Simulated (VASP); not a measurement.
## Na2Te in VASP 6.6.1, single-point calculation

INCAR

```
LCHARG = .FALSE.
EDIFF = 1E-7
ICHARG = 12
LASPH = .TRUE.
ISIF = 2
LWAVE = .FALSE.
ISMEAR = -1
NSW = 0
ENCUT = 520
LREAL = .FALSE.
PREC = Accurate
IBRION = -1
NBANDS = 17
GGA = PE
SIGMA = 0.02
NELM = 50
```

KPOINTS

```
KPOINTS created by Atomic Simulation Environment
0
Gamma
6 6 6
0 0 0
```

POSCAR

```
Na Te
 1.0000000000000000
     0.0000000000000000    3.7784522005999999    3.7784522005999999
     3.7784522005999999    0.0000000000000000    3.7784522005999999
     3.7784522005999999    3.7784522005999999    0.0000000000000000
 Na  Te
   2   1
Cartesian
  1.8892261002999997  1.8892261002999997  1.8892261002999997
  5.6676783008999987  5.6676783008999987  5.6676783008999987
  0.0000000000000000  0.0000000000000000  0.0000000000000000
```

The recommended PBE PAW datasets give the neutral cell 20 valence electrons.

Command

```
mpirun -np 1 vasp_std
```

OSZICAR

```
N       E                     dE             d eps       ncg     rms          rms(c)
DAV:   1     0.132813340555E+03    0.13281E+03   -0.96719E+03   544   0.106E+03
DAV:   2    -0.285611278333E+00   -0.13310E+03   -0.12951E+03   578   0.280E+02
DAV:   3    -0.874789395021E+01   -0.84623E+01   -0.84330E+01   719   0.782E+01
DAV:   4    -0.889516921504E+01   -0.14728E+00   -0.14722E+00   623   0.109E+01
DAV:   5    -0.890012771351E+01   -0.49585E-02   -0.49584E-02   793   0.189E+00
DAV:   6    -0.890030836080E+01   -0.18065E-03   -0.18065E-03   711   0.287E-01
DAV:   7    -0.890031100488E+01   -0.26441E-05   -0.26440E-05   793   0.342E-02
DAV:   8    -0.890031103206E+01   -0.27180E-07   -0.27126E-07   657   0.378E-03
   1 F= -.89003110E+01 E0= -.89003110E+01  d E =-.154723E-12
```

From OUTCAR

```
k-points           NKPTS =     16   k-points in BZ     NKDIM =     16   number of bands    NBANDS=     17

   NELECT =      20.0000    total number of electrons

   dimension x,y,z NGX =    40 NGY =   40 NGZ =   40
   dimension x,y,z NGXF=    80 NGYF=   80 NGZF=   80

  energy-cutoff  :      520.00
  volume of cell :      107.89
      direct lattice vectors                 reciprocal lattice vectors
     0.000000000  3.778452201  3.778452201    -0.132329317  0.132329317  0.132329317
     3.778452201  0.000000000  3.778452201     0.132329317 -0.132329317  0.132329317
     3.778452201  3.778452201  0.000000000     0.132329317  0.132329317 -0.132329317

 k-points in reciprocal lattice and weights: KPOINTS created by Atomic Simulation Env
   0.00000000  0.00000000  0.00000000       0.005
   0.16666667  0.00000000  0.00000000       0.037
   0.33333333  0.00000000  0.00000000       0.037
   0.50000000  0.00000000  0.00000000       0.019
   0.16666667  0.16666667  0.00000000       0.028
   0.33333333  0.16666667  0.00000000       0.111
   0.50000000  0.16666667  0.00000000       0.111
  -0.33333333  0.16666667  0.00000000       0.111
   ...

 E-fermi :  -0.1165

 k-point     1 :       0.0000    0.0000    0.0000
  band No.  band energies     occupation
      1     -22.3493      2.00000
      2     -22.3493      2.00000
      3     -22.3493      2.00000
      4     -22.3354      2.00000
      5     -22.3354      2.00000
      6     -22.3354      2.00000
      7      -9.8972      2.00000
      8      -0.6386      2.00000
      9      -0.6386      2.00000
     10      -0.6386      2.00000
     11       1.7377      0.00000
     12       5.5149      0.00000
     13       5.5149      0.00000
     14       5.5149      0.00000
     15       7.2856      0.00000
     16       7.2856      0.00000
     17       8.5290      0.00000

 k-point     2 :       0.1667    0.0000    0.0000
  band No.  band energies     occupation
      1     -22.3487      2.00000
      2     -22.3484      2.00000
      3     -22.3484      2.00000
      4     -22.3367      2.00000
      5     -22.3364      2.00000
      6     -22.3364      2.00000
      7      -9.8647      2.00000
      8      -1.0980      2.00000
      9      -0.6762      2.00000
     10      -0.6762      2.00000
     11       2.3380      0.00000
     12       5.2311      0.00000
     13       5.6585      0.00000
     14       5.6585      0.00000
     15       6.8256      0.00000
     16       6.8256      0.00000
     17       7.9604      0.00000

 k-point     3 :       0.3333    0.0000    0.0000
  band No.  band energies     occupation
      1     -22.3467      2.00000
      2     -22.3460      2.00000
      3     -22.3460      2.00000
      4     -22.3397      2.00000
      5     -22.3390      2.00000
      6     -22.3390      2.00000
      7      -9.7978      2.00000
      8      -1.7196      2.00000
      9      -0.7473      2.00000
     10      -0.7473      2.00000
     11       3.0695      0.00000
     12       5.1828      0.00000
     13       5.4989      0.00000
     14       5.4989      0.00000
     15       7.3473      0.00000
     16       7.3473      0.00000
     17       7.5548      0.00000

 ...

  Total        3.8791612      3.8791612      3.8791612      0.0000000     -0.0000000      0.0000000
  in kB       57.6071801     57.6071801     57.6071801      0.0000000     -0.0000000      0.0000000
  external PRESSURE =      57.6071801 kB  Pullay stress =       0.0000000 kB

 POSITION                                       TOTAL-FORCE (eV/Angst)
 -----------------------------------------------------------------------------------
      1.88923      1.88923      1.88923         0.000000     -0.000000     -0.000000
      5.66768      5.66768      5.66768         0.000000      0.000000      0.000000
      0.00000      0.00000      0.00000         0.000000     -0.000000      0.000000
 -----------------------------------------------------------------------------------
    total drift:                                0.000000     -0.000000      0.000000

  FREE ENERGIE OF THE ION-ELECTRON SYSTEM (eV)
  ---------------------------------------------------
  free  energy   TOTEN  =        -8.9003110321 eV

  energy  without entropy=       -8.9003110321  energy(sigma->0) =       -8.90031103
```

It converged. Results: gap between bands v and c on the k mesh 2.38 eV; least direct gap on the k mesh 2.38 eV; pressure 5.8 GPa. Band v is the last that the valence electrons fill when counted band by band, and c is the next.

These settings aren't sound, so the numbers aren't properties of the crystal.

The fault: density file missing or never updated.

On sound settings PBE gives a gap of 1.80 eV on its mesh and a pressure of -1.4 GPa for the intended cell. This run's energy (σ→0) differs from it by -122 meV an atom.

The run took about 16 s on one core of a shared host (Intel Xeon Platinum 8488C) and held 0.19 GiB at most.
